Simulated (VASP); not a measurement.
# Gap, carriers and strain in AgBr, part 3 of 3

Wanted: where the band edges of AgBr lie, how heavy the carriers are and how strain moves the gap. The start is a computed cell from the Materials Project.

VASP 6.6.1, plane waves and PAW; the level of theory is named at each step.

So far, least gap on mesh and path (eV): step 3 (bands on a dense mesh, LDA) 0.812; step 5 (bands with spin-orbit coupling, LDA, spin-orbit coupling) 0.741; step 8 (bands on the mesh of the strain series, LDA) 0.812; step 10 (bands of the strained cell, strain hydrostatic -0.5 %, LDA) 0.796; step 16 (bands of the strained cell, strain along x 0.5 %, LDA) 0.815.

## (18) Orbitals for bands with HSE06 (continued)

The PAW data sets were made with LDA, a small mismatch for this functional.

A gap read on the k-mesh alone can miss the band edges.

This step gave:

```yaml
bands: 15
irreducible_k_points: 8
symmetry_operations: 24
free_energy_toten: -5.047 eV
fermi_energy: 1.705 eV
pressure: 0.9060 GPa
gap_on_the_k_mesh: 1.095 eV
least_direct_gap_on_the_k_mesh: 1.095 eV
```

At this level the gap is 1.10 eV on the k-mesh of the self-consistent run, which can miss the band edges.

## (19) Bands with HSE06

This step: HSE06; plane waves and PAW (Ag, Br) (VASP 6.6.1).

A quarter of screened exact exchange corrects much of the semilocal gap error; its cost forces a coarser mesh.

INCAR

```
SYSTEM = AgBr
PREC = Accurate
ENCUT = 400
EDIFF = 1E-06
NELM = 100
ISMEAR = 0
SIGMA = 0.02
LREAL = .FALSE.
ALGO = Normal
LHFCALC = .TRUE.
AEXX = 0.25
GGA = PE
HFSCREEN = 0.2
LASPH = .TRUE.
NBANDS = 15
PRECFOCK = Fast
LORBIT = 11
LWAVE = .FALSE.
LCHARG = .FALSE.
KPAR = 4
ISIF = 2
```

POSCAR

```
AgBr
1.0
    0.0000000000      3.1198960000      3.1198960000
    3.1198960000      0.0000000000      3.1198960000
    3.1198960000      3.1198960000      0.0000000000
Ag Br
1 1
Direct
    0.0000000000      0.0000000000      0.0000000000
    0.7500000000      0.7500000000      0.7500000000
```

KPOINTS

```
Automatic mesh
0
Gamma
4 4 4
0 0 0
```

KPOINTS_OPT

```
Line mode
8
Line-mode
Reciprocal
  0.00000000   0.00000000   0.00000000 GAMMA
  0.50000000   0.00000000   0.50000000 X

  0.50000000   0.00000000   0.50000000 X
  0.50000000   0.25000000   0.75000000 W

  0.50000000   0.25000000   0.75000000 W
  0.37500000   0.37500000   0.75000000 K

  0.37500000   0.37500000   0.75000000 K
  0.00000000   0.00000000   0.00000000 GAMMA

  0.00000000   0.00000000   0.00000000 GAMMA
  0.50000000   0.50000000   0.50000000 L

  0.50000000   0.50000000   0.50000000 L
  0.62500000   0.25000000   0.62500000 U

  0.62500000   0.25000000   0.62500000 U
  0.50000000   0.25000000   0.75000000 W

  0.50000000   0.25000000   0.75000000 W
  0.50000000   0.50000000   0.50000000 L

  0.50000000   0.50000000   0.50000000 L
  0.37500000   0.37500000   0.75000000 K

  0.62500000   0.25000000   0.62500000 U
  0.50000000   0.00000000   0.50000000 X
```

PAW data sets: Ag and Br (LDA family, release 64).

The run starts from files that an earlier step left in the folder.

Command:

```bash
> mpirun -np 4 vasp_std
```

Wall time 14 min (4 MPI ranks of AMD EPYC 7R43, shared host); peak memory 0.95 GiB; 55 min of CPU time.

The k-mesh is coarse for exact exchange; levels may shift by about 0.1 eV on a finer one.

Numbers from this step:

```
SCF cycles                        : 7
free energy (TOTEN)               : -6.199 eV
Fermi energy                      : 0.7695 eV
pressure                          : 0.6240 GPa
least gap on mesh and path        : 2.438 eV
least direct gap on mesh and path : 2.438 eV
```

Electronic bands along the path, in eV, zero at the valence-band top; v1 is the highest filled band, c1 the lowest empty one:

| point | v4 | v3 | v2 | v1 | c1 | c2 | c3 | c4 |
| --- | --- | --- | --- | --- | --- | --- | --- | --- |
| Γ | -2.92 | 0.00 | 0.00 | 0.00 | 2.44 | 8.71 | 8.71 | 8.71 |
| 0.43 of the way | -2.88 | -1.01 | -0.62 | -0.62 | 4.13 | 7.32 | 9.58 | 9.58 |
| X | -2.81 | -2.28 | -1.65 | -1.65 | 5.57 | 6.39 | 9.93 | 11.95 |
| 0.43 of the way | -2.78 | -2.46 | -1.77 | -1.52 | 5.98 | 6.57 | 9.76 | 10.57 |
| W | -2.63 | -2.61 | -1.99 | -1.39 | 6.88 | 7.10 | 8.66 | 9.44 |
| 0.43 of the way | -2.70 | -2.64 | -1.88 | -1.36 | 6.62 | 6.96 | 9.01 | 9.72 |
| K | -2.85 | -2.67 | -1.75 | -1.30 | 6.19 | 6.92 | 9.47 | 10.64 |
| 0.57 of the way | -2.89 | -1.37 | -0.74 | -0.26 | 4.21 | 7.81 | 8.78 | 9.25 |
| Γ | -2.92 | 0.00 | 0.00 | 0.00 | 2.44 | 8.71 | 8.71 | 8.71 |
| 0.57 of the way | -2.92 | -1.75 | -0.39 | -0.39 | 4.17 | 7.84 | 9.15 | 9.15 |
| L | -2.88 | -2.79 | -0.66 | -0.66 | 4.72 | 8.31 | 9.08 | 9.08 |
| 0.43 of the way | -2.89 | -2.73 | -1.10 | -0.83 | 5.39 | 7.80 | 8.84 | 9.49 |
| U | -2.85 | -2.67 | -1.75 | -1.30 | 6.19 | 6.92 | 9.47 | 10.64 |
| 0.43 of the way | -2.73 | -2.66 | -1.83 | -1.34 | 6.45 | 6.94 | 9.20 | 9.89 |
| W | -2.63 | -2.61 | -1.99 | -1.39 | 6.88 | 7.10 | 8.66 | 9.44 |
| 0.57 of the way | -2.87 | -2.72 | -1.21 | -0.90 | 5.58 | 7.71 | 8.67 | 9.71 |
| L | -2.88 | -2.79 | -0.66 | -0.66 | 4.72 | 8.31 | 9.08 | 9.08 |
| 0.43 of the way | -2.89 | -2.73 | -1.10 | -0.83 | 5.39 | 7.80 | 8.84 | 9.49 |
| K | -2.85 | -2.67 | -1.75 | -1.30 | 6.19 | 6.92 | 9.47 | 10.64 |
| jump to U | -2.85 | -2.67 | -1.75 | -1.30 | 6.19 | 6.92 | 9.47 | 10.64 |
| 0.57 of the way | -2.81 | -2.41 | -1.69 | -1.58 | 5.76 | 6.49 | 9.84 | 11.50 |
| X | -2.81 | -2.28 | -1.65 | -1.65 | 5.57 | 6.39 | 9.93 | 11.95 |

Of the projections kept (Ag, Br), the largest for each band there; the rest of the weight can lie on other orbitals:

| point | v4 | v3 | v2 | v1 | c1 | c2 | c3 | c4 |
| --- | --- | --- | --- | --- | --- | --- | --- | --- |
| Γ | Ag 1.00 | Br 0.51 | Br 0.51 | Br 0.51 | Ag 0.72 | Ag 0.68 | Ag 0.68 | Ag 0.68 |
| X | Ag 1.00 | Ag 0.83 | Ag 0.58 | Ag 0.58 | Ag 0.71 | Ag 0.72 | Br 0.74 | Ag 0.56 |
| W | Ag 0.99 | Ag 0.90 | Ag 0.54 | Ag 0.68 | Ag 0.63 | Br 0.52 | Ag 0.68 | Br 0.72 |
| K | Ag 0.89 | Ag 0.98 | Ag 0.69 | Ag 0.56 | Ag 0.72 | Ag 0.57 | Br 0.70 | Ag 0.51 |
| Γ | Ag 1.00 | Br 0.51 | Br 0.51 | Br 0.51 | Ag 0.72 | Ag 0.68 | Ag 0.68 | Ag 0.68 |
| L | Ag 1.00 | Ag 0.99 | Ag 0.51 | Ag 0.51 | Ag 0.75 | Br 0.71 | Ag 0.64 | Ag 0.64 |

At this level the gap is 2.44 eV.

## (20) Results

```json
{
 "gap, LDA": "0.812 eV",
 "gap with spin-orbit coupling": "0.741 eV",
 "gap, HSE06 without spin-orbit coupling": "2.44 eV",
 "electron masses, over edge bands and x, y, z, with spin-orbit coupling": "0.16 to 0.16 electron masses",
 "hole masses, over edge bands and x, y, z, with spin-orbit coupling": "1.0 to 1.1 electron masses",
 "mean electronic dielectric constant": "5.01"
}
```

In this F-43m structure, which need not be the stable phase, the LDA gap is 0.81 eV and direct. Spin-orbit coupling changes the gap by -0.07 eV. HSE06, on a coarser mesh, gives 2.44 eV, 1.63 eV more. The two step lengths give masses within 16 % of each other; the spread may come from bands that bend away from a parabola or from noise in the tiny energy differences of the short step. The strain series leaves spin-orbit coupling out, which changes how the degenerate top splits under uniaxial strain, so those slopes would differ with it. Stretching all axes by 0.5 % moves the gap by +16 meV. Where a small direct gap sets a mass, a semilocal functional that makes the gap too small makes the mass too light; phonons, excitons and temperature are left out.

[Lines on the potential files, build, host, timing and source positions are cut from VASP's logs without a mark.]

[Logs are printed without paths, hosts, clocks, repeated set-up lines and the standing remarks that a program may print on its own settings, such as how far it seeks lower states.]

[Hosts, paths, dates, database ids (printed as entryN), source tags and the programs' standing remarks are cut or masked in the printed files.]

[In band tables of VASP the shares of atoms and orbitals are scaled to a sum of 1 inside the atoms' spheres.]
